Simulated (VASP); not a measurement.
# TiPd (Pm-3m) in VASP: single point with PBEsol

Aim: the single point of TiPd with PBEsol.

Program: VASP 6.6.1. These are calculated values, not measurements. Logs are shortened: lines on timing, memory, paths and dates and some standing lists are left out, and cuts for length are marked.

### Step 1. The cell of the first run

It takes space group Pm-3m (No. 221, cubic). Conventional cell: a = 3.180 Å, b = 3.180 Å, c = 3.180 Å, α = 90.00°, β = 90.00°, γ = 90.00°. Ti (site symmetry m-3m) has 8 Pd at 2.75 Å and 6 Ti at 3.18 Å within 3.6 Å. Within 3.6 Å of Pd (site symmetry m-3m) lie 8 Ti at 2.75 Å and 6 Pd at 3.18 Å.

### Step 2. Single point, PBEsol, collinear spin, zero start

File INCAR:

```
SYSTEM = TiPd
ALGO = Normal ; EDIFF = 1E-6
ENCUT = 500 ; GGA = PS
GGA_COMPAT = .False. ; ISIF = 2
ISMEAR = -1 ; ISPIN = 2
LASPH = .True. ; LCHARG = .False.
LMAXMIX = 4 ; LORBIT = 11
LREAL = .False. ; LWAVE = .False.
MAGMOM = 0 0 ; NBANDS = 22
NELM = 200 ; PREC = Accurate
SIGMA = 0.1
```

File KPOINTS:

```
k-points
0
Gamma
  7 7 7
  0 0 0
```

File POSCAR:

```
TiPd
1.0
    3.1800000000      0.0000000000      0.0000000000
    0.0000000000      3.1800000000      0.0000000000
    0.0000000000      0.0000000000      3.1800000000
Ti Pd
1 1
Direct
    0.5000000000      0.5000000000      0.5000000000
    0.0000000000      0.0000000000      0.0000000000
```

Potentials or basis: VASP PAW PBE potentials, release 64 (Ti_sv, Pd).

Launch:

```bash
$ cat potpaw_PBE.64/Ti_sv/POTCAR potpaw_PBE.64/Pd/POTCAR > POTCAR
$ mpirun -np 1 vasp_std > vasp.out
```

OUTCAR:

```text
SYSTEM = TiPd
   EDIFF = 1E-6
   ENCUT = 500
   GGA = PS
   ISIF = 2
   ISMEAR = -1
   ISPIN = 2
   LASPH = .True.
   LORBIT = 11
   LREAL = .False.
   NELM = 200
   PREC = Accurate

 ion  position               nearest neighbor table
   1  0.500  0.500  0.500-   2 2.75   2 2.75   2 2.75   2 2.75   2 2.75   2 2.75   2 2.75   2 2.75

   2  0.000  0.000  0.000-   1 2.75   1 2.75   1 2.75   1 2.75   1 2.75   1 2.75   1 2.75   1 2.75

  LATTYP: Found a simple cubic cell.
 ALAT       =     3.1800000000

  Lattice vectors:

 A1 = (   3.1800000000,   0.0000000000,   0.0000000000)
 A2 = (   0.0000000000,   3.1800000000,   0.0000000000)
 A3 = (   0.0000000000,   0.0000000000,   3.1800000000)

Analysis of symmetry for initial positions (statically):
=====================================================================
 Subroutine PRICEL returns:
 Original cell was already a primitive cell.

 Routine SETGRP: Setting up the symmetry group for a
 simple cubic supercell.

 Subroutine GETGRP returns: Found 48 space group operations
 (whereof 48 operations were pure point group operations)
 out of a pool of 48 trial point group operations.

The static configuration has the point symmetry O_h .

Analysis of symmetry for dynamics (positions and initial velocities):
=====================================================================
 Subroutine PRICEL returns:
 Original cell was already a primitive cell.

 Routine SETGRP: Setting up the symmetry group for a
 simple cubic supercell.

 Subroutine GETGRP returns: Found 48 space group operations
 (whereof 48 operations were pure point group operations)
 out of a pool of 48 trial point group operations.

The dynamic configuration has the point symmetry O_h .

Analysis of structural, dynamic, and magnetic symmetry:
=====================================================================
 Subroutine PRICEL returns:
 Original cell was already a primitive cell.

 Routine SETGRP: Setting up the symmetry group for a
 simple cubic supercell.

 Subroutine GETGRP returns: Found 48 space group operations
 (whereof 48 operations were pure point group operations)
 out of a pool of 48 trial point group operations.

The overall configuration has the point symmetry O_h .

 Subroutine INISYM returns: Found 48 space group operations
 (whereof 48 operations are pure point group operations),
 and found     1 'primitive' translations

----------------------------------------------------------------------------------------

                                     Primitive cell

  volume of cell :      32.1574

  direct lattice vectors                    reciprocal lattice vectors
     3.180000000  0.000000000  0.000000000     0.314465409  0.000000000  0.000000000
     0.000000000  3.180000000  0.000000000     0.000000000  0.314465409  0.000000000
     0.000000000  0.000000000  3.180000000     0.000000000  0.000000000  0.314465409

  length of vectors
     3.180000000  3.180000000  3.180000000     0.314465409  0.314465409  0.314465409

  position of ions in fractional coordinates (direct lattice)
     0.500000000  0.500000000  0.500000000
     0.000000000  0.000000000  0.000000000

  ion indices of the primitive-cell ions
   primitive index   ion index
                 1           1
                 2           2

----------------------------------------------------------------------------------------

 KPOINTS: k-points

Automatic generation of k-mesh.
 Grid dimensions read from file:
 generate k-points for:    7    7    7

 Generating k-lattice:

  Cartesian coordinates                     Fractional coordinates (reciprocal lattice)
     0.044923630  0.000000000  0.000000000     0.142857143  0.000000000  0.000000000
     0.000000000  0.044923630  0.000000000     0.000000000  0.142857143  0.000000000
     0.000000000  0.000000000  0.044923630     0.000000000  0.000000000  0.142857143

  Length of vectors
     0.044923630  0.044923630  0.044923630

  Shift w.r.t. Gamma in fractional coordinates (k-lattice)
     0.000000000  0.000000000  0.000000000

 Subroutine IBZKPT returns following result:
 ===========================================

 Found     20 irreducible k-points:

 Following reciprocal coordinates:
            Coordinates               Weight
  0.000000  0.000000  0.000000      1.000000
  0.142857  0.000000  0.000000      6.000000
  0.285714  0.000000  0.000000      6.000000
  0.428571  0.000000  0.000000      6.000000
  0.142857  0.142857  0.000000     12.000000
  0.285714  0.142857  0.000000     24.000000
[... 12 lines left out ...]
  0.428571  0.428571  0.285714     24.000000
  0.428571  0.428571  0.428571      8.000000
   k-points           NKPTS =     20   k-points in BZ     NKDIM =     20   number of bands    NBANDS=     22
   number of dos      NEDOS =    301   number of ions     NIONS =      2
   total plane-waves  NPLWV =  13824
   dimension x,y,z NGX =    24 NGY =   24 NGZ =   24
   dimension x,y,z NGXF=    48 NGYF=   48 NGZF=   48
   ions per type =               1   1
   NGX,Y,Z   is equivalent  to a cutoff of  12.55, 12.55, 12.55 a.u.
   NGXF,Y,Z  is equivalent  to a cutoff of  25.09, 25.09, 25.09 a.u.
 SYSTEM =  TiPd
   PREC   = accura    normal or accurate (medium, high low for compatibility)
   ISTART =      0    job   : 0-new  1-cont  2-samecut
   ICHARG =      2    charge: 1-file 2-atom 10-const
   ISPIN  =      2    spin polarized calculation?
   LNONCOLLINEAR =      F non collinear calculations
   LSORBIT =      F    spin-orbit coupling
   LASPH  =      T    aspherical Exc in radial PAW
   ENCUT  =  500.0 eV  36.75 Ry    6.06 a.u.   5.80  5.80  5.80*2*pi/ulx,y,z
   NELM   =    200;   NELMIN=  2; NELMDL= -5     # of ELM steps
   EDIFF  = 0.1E-05   stopping-criterion for ELM
   LREAL  =      F    real-space projection
   EDIFFG = 0.1E-04   stopping-criterion for IOM
   NSW    =      0    number of steps for IOM
   IBRION =     -1    ionic relax: 0-MD 1-quasi-New 2-CG
   NFREE  =      0    steps in history (QN), initial steepest desc. (CG)
   ISIF   =      2    stress and relaxation
   ISYM   =      2    0-nonsym 1-usesym 2-fastsym
   POTIM  = 0.5000    time-step for ionic-motion
   TEBEG  =    0.0;   TEEND  =   0.0 temperature during run
   PSTRESS=    0.0 pullay stress
   NELECT =      22.0000    total number of electrons
   NUPDOWN=      -1.0000    fix difference up-down
   EMIN   =  10.00;   EMAX   =-10.00  energy-range for DOS
   EFERMI =   0.00;   METHOD = LEGACY
   ISMEAR =    -1;   SIGMA  =   0.10  broadening in eV -4-tet -1-fermi 0-gaus
   EFERMI_NEDOS =   21; number of points for ismear=-14 and -15
   IALGO  =     38    algorithm
   IMIX   =      4    mixing-type and parameters
     AMIX     =   0.40;   BMIX     =  1.00
     AMIX_MAG =   1.60;   BMIX_MAG =  1.00
  volume/ion in A,a.u.               =      16.08       108.50
  Fermi-wavevector in a.u.,A,eV,Ry     =   1.442520  2.725968 28.311885  2.080865
  Thomas-Fermi vector in A             =   2.561031
   LORBIT       =     11    0 simple, 1 ext, 2 COOP (PROOUT), +10 PAW based schemes
   GGA     = PS    functional components
   LHFCALC =     F    Hartree Fock is set to
   AEXX    =    0.0000 exact exchange contribution
   IVDW    =     0    specifies the selected vdW correction
   LEPSILON=     F    determine dielectric tensor
   LRPA    =     F    only Hartree local field effects (RPA)
 spin polarized calculation
  energy-cutoff  :      500.00
  volume of cell :       32.16
 maximum number of plane-waves:       829
 NGX is ok and might be reduce to    24
   NGX = 11   NGY = 11   NGZ = 11

 number of electron      21.9999991 magnetization      -0.0000169

 number of electron      21.9999991 magnetization       0.0000016

 Free energy of the ion-electron system (eV)
  ---------------------------------------------------
  ext. energy  EPLUGINS =         0.00000000
  ---------------------------------------------------
  free energy    TOTEN  =       -15.28257029 eV

  energy without entropy =      -15.19313973  energy(sigma->0) =      -15.23785501

 E-fermi :   9.4695     XC(G=0): -12.4454

 val. band max:        9.4505215600   @ k =   0.4286   0.4286   0.1429
 cond. band min:       9.5713624557   @ k =   0.2857   0.2857   0.0000
 fundamental gap:      0.1208408957
 Fermi energy:         9.4694910200

 spin component 1

 k-point     1 :       0.0000    0.0000    0.0000
  band No.  band energies     occupation
      1     -47.8321      1.00000
      2     -24.0808      1.00000
      3     -24.0808      1.00000
      4     -24.0808      1.00000
      5       2.1681      1.00000
      6       4.4080      1.00000
[... 14 lines left out ...]
     21      26.2618      0.00000
     22      27.1098      0.00000
[... 451 lines left out ...]
 k-point    20 :       0.4286    0.4286    0.4286
  band No.  band energies     occupation
      1     -47.7931      1.00000
      2     -24.2009      1.00000
      3     -24.2009      1.00000
      4     -24.2002      1.00000
      5       5.0683      1.00000
      6       5.1929      1.00000
[... 14 lines left out ...]
     21      19.2744      0.00000
     22      21.0247      0.00000
 Fermi energy:         9.4694910200

 spin component 2

 k-point     1 :       0.0000    0.0000    0.0000
  band No.  band energies     occupation
      1     -47.8322      1.00000
      2     -24.0808      1.00000
      3     -24.0808      1.00000
      4     -24.0808      1.00000
      5       2.1681      1.00000
      6       4.4080      1.00000
[... 14 lines left out ...]
     21      26.2611      0.00000
     22      27.1098      0.00000
[... 452 lines left out ...]
  band No.  band energies     occupation
      1     -47.7932      1.00000
      2     -24.2009      1.00000
      3     -24.2009      1.00000
      4     -24.2002      1.00000
      5       5.0683      1.00000
      6       5.1929      1.00000
[... 14 lines left out ...]
     21      19.2743      0.00000
     22      21.0246      0.00000

------------------------ aborting loop because EDIFF is reached ----------------------------------------

  FORCE on cell =-STRESS in cart. coord.  units (eV):
  Direction    XX          YY          ZZ          XY          YZ          ZX
  --------------------------------------------------------------------------------------
  -------------------------------------------------------------------------------------
  Total       -1.3881904     -1.3881904     -1.3881904      0.0000000      0.0000000     -0.0000000
  in kB      -69.1637057    -69.1637057    -69.1637057      0.0000000      0.0000000     -0.0000000
  external PRESSURE =     -69.1637057 kB  Pullay stress =       0.0000000 kB

 VOLUME and BASIS-vectors are now :
 -----------------------------------------------------------------------------
  energy-cutoff  :      500.00
  volume of cell :       32.16
      direct lattice vectors                 reciprocal lattice vectors
     3.180000000  0.000000000  0.000000000     0.314465409  0.000000000  0.000000000
     0.000000000  3.180000000  0.000000000     0.000000000  0.314465409  0.000000000
     0.000000000  0.000000000  3.180000000     0.000000000  0.000000000  0.314465409

 POSITION                                       TOTAL-FORCE (eV/Angst)
 -----------------------------------------------------------------------------------
      1.59000      1.59000      1.59000         0.000000      0.000000      0.000000
      0.00000      0.00000      0.00000         0.000000      0.000000      0.000000
 -----------------------------------------------------------------------------------
    total drift:                                0.000000      0.000000     -0.000000

  FREE ENERGIE OF THE ION-ELECTRON SYSTEM (eV)
  ---------------------------------------------------
  free  energy   TOTEN  =       -15.2825702925 eV

  energy  without entropy=      -15.1931397278  energy(sigma->0) =      -15.23785501

 total charge

# of ion       s       p       d       tot
------------------------------------------
    1        2.215   6.130   1.785  10.130
    2        0.604   0.511   8.444   9.560
--------------------------------------------------
tot          2.820   6.641  10.229  19.690

 magnetization (x)

# of ion       s       p       d       tot
------------------------------------------
    1        0.000  -0.000  -0.000  -0.000
    2        0.000  -0.000   0.000   0.000
--------------------------------------------------
tot          0.000  -0.000  -0.000  -0.000
```

It took 8.8 s on 1 thread of Intel Xeon 6975P-C (Granite Rapids), shared host; peak memory 0.15 GiB.

Results:

| Quantity | Value |
| --- | --- |
| Free energy | -15.2826 eV |
| Pressure | -6.9 GPa |
| Band gap on the k mesh | zero (filled and empty bands overlap) |
| Net moment | 0.00 μB per cell |
| Valence electrons inside the program's atomic spheres | Ti 10.13; Pd 9.56 |

Caveat: the PAW data sets were made with another functional, which shifts forces and pressure a little.
